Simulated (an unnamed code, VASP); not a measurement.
# Cross-check of YOs2 between VASP and the unnamed code, part 2 of 2

One calculation is typed for both programs; each brings its own data sets. How far apart do they land? The cell is taken from a series of runs on this material, whose earlier steps may have relaxed, scaled, displaced or heated it; both programs get it as it stands.

VASP 6.6.1 and the unnamed code.

So far: The structure; VASP: relaxation of cell and atoms, PBEsol.

## 3. The unnamed code: relaxation of cell and atoms, PBEsol

Level of this step: the unnamed code beside VASP: Kohn-Sham DFT, plane waves, PBEsol (unnamed code).

The unnamed code runs on its PAW soft_1 files.

The same cell, functional, mesh and smearing now go to the unnamed code, which takes its cutoff from its data sets.

Input file input.yaml:

```yaml
crystal:
  lattice:
    - [5.2418208988, 0.0, 0.0]
    - [-2.6209104494, 4.5395500604, 0.0]
    - [0.0, 0.0, 8.8440792976]
  atoms:
    - { symbol: "Y", position: [0.3333333333, 0.6666666667, 0.4346999549] }
    - { symbol: "Y", position: [0.6666666667, 0.3333333333, 0.5653000451] }
    - { symbol: "Y", position: [0.6666666667, 0.3333333333, 0.9346999549] }
    - { symbol: "Y", position: [0.3333333333, 0.6666666667, 0.0653000451] }
    - { symbol: Os, position: [0.1709687697, 0.3419375394, 0.75] }
    - { symbol: Os, position: [0.1709687697, 0.8290312303, 0.75] }
    - { symbol: Os, position: [0.3419375394, 0.1709687697, 0.25] }
    - { symbol: Os, position: [0.8290312303, 0.6580624606, 0.25] }
    - { symbol: Os, position: [0.6580624606, 0.8290312303, 0.75] }
    - { symbol: Os, position: [0.0, 0.0, 0.0] }
    - { symbol: Os, position: [0.8290312303, 0.1709687697, 0.25] }
    - { symbol: Os, position: [0.0, 0.0, 0.5] }
kpoints:
  mp_grid: { grid: [6, 6, 3] }
hamiltonian:
  xc: pbesol
  pseudopotentials: { kind: paw, paw: { folder: soft_1 }, xc_functional: pbe }
scf:
  occupations: { method: methfessel_paxton, width: 0.2 }
output:
  forces: true
  stress: true
  eigenvalues: true
relax:
  adjacent_minimum: "off"
  f_tol: 0.001
  max_steps: 60
  cell: { stress_tol: 0.01 }
```

On the command line:

```bash
dft run input.yaml --threads 8 --pin off --max-ram 20480MiB --backend cpu --events-out ev --progress --plain --runs-dir out
```

Numbers of over 12 decimals in the logs are rounded to 6 here.

What it wrote:

```text
Engine: dft, aarch64-unknown-linux-gnu
Pseudopotentials: kind: paw
Pseudopotential: Y, paw, valence charge 11, recommended cutoff 420 eV (normal), soft_1/Y.paw
Pseudopotential: Os, paw, valence charge 16, recommended cutoff 420 eV (normal), soft_1/Os.paw
Functional definition: PBEsol
  exchange = pbesol_x
  correlation = pbesol_c
Crystal: 12 atoms, lattice volume = 210.449 Å³
Basis set: ecut = 420 eV, 4139 PW (Γ), exchange–correlation on 72×72×120 points (8 copies of the dense FFT grid, shifted against one another)
Bands: 104, of which v1, the nominal top of the filled ones, is band 86 counted from 1 (85 counted from 0)
Symmetry: 24 space group operations
Space group: P63/mmc (ITA 194), of the structure as read, at distance tolerance 5.9e-5 Å
k-points: 14 of 108
Non-local potential: Y, projectors of the file, l = 0: 3, l = 1: 2, l = 2: 2, l = 3: 1
Non-local potential: Os, projectors of the file, l = 0: 3, l = 1: 2, l = 2: 2, l = 3: 1
PAW form: soft (Blöchl's): semilocal exchange-correlation on the pseudo side does not see the compensation charge
PAW frozen core: Y, regenerated for the run's functional, and the local potential with it (the file was generated under x = pbe(κ = 0.804, μ = 0.219515), c = pbe(β = 0.066725))
PAW frozen core: Os, regenerated for the run's functional, and the local potential with it (the file was generated under x = pbe(κ = 0.804, μ = 0.219515), c = pbe(β = 0.066725))
PAW one-centre angular grid: Y, 590 points (default); XC on 64 Gauss nodes
PAW one-centre angular grid: Os, 590 points (default); XC on 64 Gauss nodes
Initial density: superposition of atomic densities (chi_scale 0.1, normalization cell, long waves kept (reshape's long-wave potential 0.00 eV rms))
Initial wavefunctions: pseudopotential atomic-orbital guess
Functional: x = pbesol(κ = 0.804, μ = 0.123457), c = pbesol(β = 0.046)
SCF iter   1: F=—  HF=-105215.053000 eV  |F-HF|=—  |Δ(HF+E_count)|=         —  Δρ=1.30e-1  dr2=8.73e1  ethr=3.10e-3  ⟨swp⟩=4.9  Hψ=4602  notcnv=0
preconditioner: auto → Kerker (q_TF=auto, 2.638 Å⁻¹)  [metal: Δε(μ)=0.023 eV  Ē_g=9.860 eV  σ=0.200 eV  W_gap=0.10  n_scr=66 (ndim 8)  ℏωp=25.6 eV  f_vac=0.000  D(μ)=14.86/eV (n_scr^D=148)]
SCF iter   2: F=—  HF=-105205.449975 eV  |F-HF|=—  |Δ(HF+E_count)|=    9.60e0  S|Δr|=    0.00e0  Δρ=6.31e-2  dr2=2.16e1  ethr=3.10e-3  ⟨swp⟩=2.7  Hψ=2371  notcnv=0  defer=88
SCF iter   3: F=—  HF=-105202.369636 eV  |F-HF|=—  |Δ(HF+E_count)|=    3.08e0  S|Δr|=    0.00e0  Δρ=1.06e-2  dr2=4.83e-1  ethr=3.10e-3  ⟨swp⟩=3.1  Hψ=2638  notcnv=0  defer=85
SCF iter   4: F=—  HF=-105202.262066 eV  |F-HF|=—  |Δ(HF+E_count)|=   1.08e-1  S|Δr|=    0.00e0  Δρ=2.40e-3  dr2=1.06e-2  ethr=2.81e-4  ⟨swp⟩=2.6  Hψ=2364  notcnv=0  defer=80
SCF iter   5: F=—  HF=-105202.260949 eV  |F-HF|=—  |Δ(HF+E_count)|=   1.12e-3  S|Δr|=    0.00e0  Δρ=7.12e-4  dr2=1.37e-3  ethr=6.18e-6  ⟨swp⟩=2.1  Hψ=1812  notcnv=0  defer=80
SCF iter   6: F=—  HF=-105202.260684 eV  |F-HF|=—  |Δ(HF+E_count)|=   2.66e-4  S|Δr|=    0.00e0  Δρ=1.34e-4  dr2=4.32e-5  ethr=7.97e-7  ⟨swp⟩=2.0  Hψ=2072  notcnv=0  defer=80
SCF iter   7: F=—  HF=-105202.260882 eV  |F-HF|=—  |Δ(HF+E_count)|=   1.98e-4  S|Δr|=    0.00e0  Δρ=1.93e-5  dr2=1.66e-6  ethr=2.51e-8  ⟨swp⟩=2.0  Hψ=2196  notcnv=0  defer=80
SCF iter   8: F=—  HF=-105202.260881 eV  |F-HF|=—  |Δ(HF+E_count)|=   3.34e-7  S|Δr|=    0.00e0  Δρ=5.40e-6  dr2=1.23e-7  ethr=5.81e-11  ⟨swp⟩=11.8  Hψ=6146  notcnv=0
SCF iter   9: F=-105202.260881 eV  HF=-105202.260881 eV  |F-HF|=4.48e-9  |Δ(HF+E_count)|=   2.51e-8  S|Δr|=    0.00e0  Δρ=1.33e-6  dr2=7.09e-9  ethr=5.81e-11  ⟨swp⟩=3.6  Hψ=3896  notcnv=0
SCF 1 converged in 9 iterations: F = -105202.260881 eV  dr2 = 7.09e-9
  greatest PAW one-centre occupation: 1.000 electrons in one spin orbital (limit 2), on the Os atom at site 10 (counted from 0), in its partial waves of l = 0
relax step   1: F+E_penalty+E_count = -105202.26088120 eV  Δ(F+E_penalty+E_count) = +0.000e0 eV  max|allowed force component| = 2.906e-2 eV/Å  Δτ_max = 0.0000 Å  P = +0.064 GPa  Ω = 210.449 Å³  (9 SCF iters, dr2 threshold 1.00e-7 eV, accepted)
Crystal: 12 atoms, lattice volume = 210.590 Å³
Basis set: ecut = 420 eV, 4115 PW (Γ), exchange–correlation on 72×72×120 points (8 copies of the dense FFT grid, shifted against one another)
Initial density: handed on by an earlier stage of this run
Initial wavefunctions: those handed on with the density
iter 1 solved again at ethr=2.40e-6 eV; its pass at ethr=3.10e-3 eV (dr2=4.13e-3 eV) is discarded
SCF iter   1: F=—  HF=-105202.261965 eV  |F-HF|=—  |Δ(HF+E_count)|=         —  Δρ=1.01e-3  dr2=4.21e-3  ethr=2.40e-6  ⟨swp⟩=2.0  Hψ=5358  notcnv=0
preconditioner: auto → Kerker (q_TF=auto, 2.638 Å⁻¹)  [metal: Δε(μ)=0.035 eV  Ē_g=9.472 eV  σ=0.200 eV  W_gap=0.15  n_scr=66 (ndim 8)  ℏωp=25.6 eV  f_vac=0.000  D(μ)=14.77/eV (n_scr^D=148)]
[...]
SCF 6 converged in 5 iterations: F = -105202.261778 eV  dr2 = 4.37e-13
relax step   6: F+E_penalty+E_count = -105202.26177834 eV  Δ(F+E_penalty+E_count) = -7.391e-7 eV  max|allowed force component| = 4.926e-4 eV/Å  Δτ_max = 0.0000 Å  P = +0.001 GPa  Ω = 210.482 Å³  stress off target by 1.33e-3 GPa  SCF on the basis re-selected at this cell (its energy is not comparable with the rows above)  (5 SCF iters)
basis re-selected at this cell: Δ(F+E_penalty+E_count) = -7.391e-7 eV, ΔP = -0.000 GPa vs the last step (what re-selecting the basis moved, of the pressure what is left beyond the Pulay correction that the steps carried, after the strain that the cell walked since its last selection, with what the two solves' SCF thresholds leave and, on support functions, any second-order correction that the steps lacked; it is no m [...]
SCF converged after 5 iterations
Stability not checked: this state was not tested for a lower state beside it, because cold or Methfessel-Paxton smearing, or corrected tetrahedra, fill the levels in a way that the test cannot read (fill_not_monotonic; see scf.lower_state_search)
Free energy (F): -105202.261778 eV
Harris-Foulkes:  -105202.261778 eV  (|F-HF|=4.37e-11)
Internal energy: -105202.223739 eV  (E = F + TS)
E sigma→0 (E₀):  -105202.252268 eV
Entropy (-TS):   -0.038039 eV (-3.170 meV/atom)
Fermi energy:    19.388494 eV
Step filling:    the computed levels leave a gap of 0.0000 eV = 0.0 smearing widths at the electron count; against every level under it full and every level over it empty, smearing changes F+E_penalty+E_count by -24.756 meV and its σ→0 estimate by -15.246 meV
--- Per-component energies (eV) ---
  E_band       = -1310.865245
  E_kinetic    = 5206.629741
  E_local      = -12090.172630  (includes V_loc(G=0)·N_el)
  E_nonlocal   = 1713.847249
  E_hartree    = 4413.019764
  E_xc         = -2573.250803
  E_vxc        = -2792.437533  (∫ρ·V_xc dr)
  E_paw        = -82374.574853  (= ΣΔE_a)
  E_vpaw       = -2174.775334  (= ΣTr[D̂ρ^β])
  E_aug_tail   = 0.003714  (compensation charges beyond the density's cutoff)
  E_ewald      = -19500.304995
  E_core_change = 2.579075  (= ΣΔE_core)
  E_smearing   = -0.038039  (= −TS)
  E_closure    = 0.000000  (closes the sum)
  Σ components = -105202.261778   (vs F -105202.261778, Δ=0.00e0)
--- Forces (eV/Å), atoms counted from 1 ---
  atom   1  Y     -0.00000000     0.00000000    -0.00036696
  atom   2  Y      0.00000000    -0.00000000     0.00036696
  atom   3  Y     -0.00000000    -0.00000000    -0.00036696
  atom   4  Y      0.00000000     0.00000000     0.00036696
  atom   5  Os     0.00000000     0.00049258     0.00000000
  atom   6  Os     0.00042659    -0.00024629     0.00000000
  atom   7  Os     0.00042659     0.00024629     0.00000000
  atom   8  Os    -0.00000000    -0.00049258     0.00000000
  atom   9  Os    -0.00042659    -0.00024629     0.00000000
  atom  10  Os     0.00000000    -0.00000000     0.00000000
  atom  11  Os    -0.00042659     0.00024629     0.00000000
  atom  12  Os     0.00000000     0.00000000     0.00000000
  max |Σ_I F_I| component: 3.47e-18 eV/Å
--- Stress (GPa, compression-positive) ---
        0.001325      -0.000000       0.000000
        0.000000       0.001325       0.000000
        0.000000       0.000000       0.000593
  P = ⅓ Tr σ = 0.0011 GPa (0.011 kbar)
--- Band table (eV; the first three rows and the last of 14) ---
  k-point 0: bands = [... 82 lower, 19.4082, 19.4283, 19.4786, 19.5339, 19.5339, 19.5755, 19.8132, 19.9949, ... 14 higher]
  k-point 1: bands = [... 82 lower, 19.4097, 19.4097, 19.4641, 19.5377, 19.7617, 19.7617, 19.8201, 19.8201, ... 14 higher]
  k-point 2: bands = [... 82 lower, 19.0960, 19.4430, 19.4597, 19.6082, 19.7570, 19.7674, 19.8522, 20.0007, ... 14 higher]
  k-point 13: bands = [... 82 lower, 18.4343, 18.6116, 18.6116, 18.8497, 19.0745, 19.0745, 19.7325, 19.7325, ... 14 higher]
--- Relaxed structure (5 steps of the walk, 5 accepted, 1 SCFs on fresh bases) ---
  F+E_penalty+E_count = -105202.26177834 eV   max|allowed force component| = 4.926e-4 eV/Å   (the final SCF, on the basis selected at the relaxed cell)
  cell:  # Å, volume = 210.4825 Å³
    - [5.249627, 0.0, 0.0]
    - [-2.624814, 4.546311, 0.0]
    - [0.0, 0.0, 8.819183]
  atoms:
    - { symbol: Y, position: [0.333333, 0.666667, 0.434826] }
    - { symbol: Y, position: [0.666667, 0.333333, 0.565174] }
    - { symbol: Y, position: [0.666667, 0.333333, 0.934826] }
    - { symbol: Y, position: [0.333333, 0.666667, 0.065174] }
    - { symbol: Os, position: [0.171251, 0.342502, 0.750000] }
    - { symbol: Os, position: [0.171251, 0.828749, 0.750000] }
    - { symbol: Os, position: [0.342502, 0.171251, 0.25] }
    - { symbol: Os, position: [0.828749, 0.657498, 0.25] }
    - { symbol: Os, position: [0.657498, 0.828749, 0.750000] }
    - { symbol: Os, position: [0, 0, 0] }
    - { symbol: Os, position: [0.828749, 0.171251, 0.25] }
    - { symbol: Os, position: [0, 0, 0.5] }
```

Elapsed: 13 s, on 8 threads of Arm Neoverse V2, shared host; peak memory 1.2 GiB.

## 4. Side by side

Known differences besides the potentials themselves: the data sets hold 172 valence electrons in the unnamed code (on its PAW soft_1 files) and 108 in VASP; the cutoff is 420 eV in the unnamed code and 600 eV in VASP; the unnamed code makes its cores anew for this functional, VASP keeps those of its PBE data sets; the unnamed code adds a Pulay correction to the stress that steers its cell, VASP none. Total energies have different zeros and are not compared.

Both answers:

| quantity | unnamed code | VASP | difference |
| --- | --- | --- | --- |
| volume (Å³) | 210.48 | 210.35 | +0.06 % |
| edge a after relaxation, in the typed setting (Å) | 5.250 | 5.249 | +0.01 % |
| edge c after relaxation, in the typed setting (Å) | 8.819 | 8.815 | +0.05 % |

## 5. Summary of results

| Property | Result |
| --- | --- |
| difference in volume (relaxation of cell and atoms, PBEsol) | 0.063 % |

**Reading.** The difference in volume is 0.063 % (relaxation of cell and atoms, PBEsol), within the 1.2 % picked in this series as the mark of a large difference, as far as the stopping tolerances let one tell. The data sets hold unlike numbers of valence electrons (172 in the unnamed code and 108 in VASP), so part of the differences may come from the potentials. How closely two codes agree says nothing of how well the functional describes the real material.

[Lines on the potential files, build, host, timing and source positions are cut from VASP's logs without a mark.]

[Logs are printed without paths, hosts, clocks, repeated set-up lines and the standing remarks that a program may print on its own settings, such as how far it seeks lower states.]

[Hosts, paths, dates, database ids (printed as entryN), source tags and the programs' standing remarks are cut or masked in the printed files.]

[VASP runs that did not converge can be left out without a line of their own.]
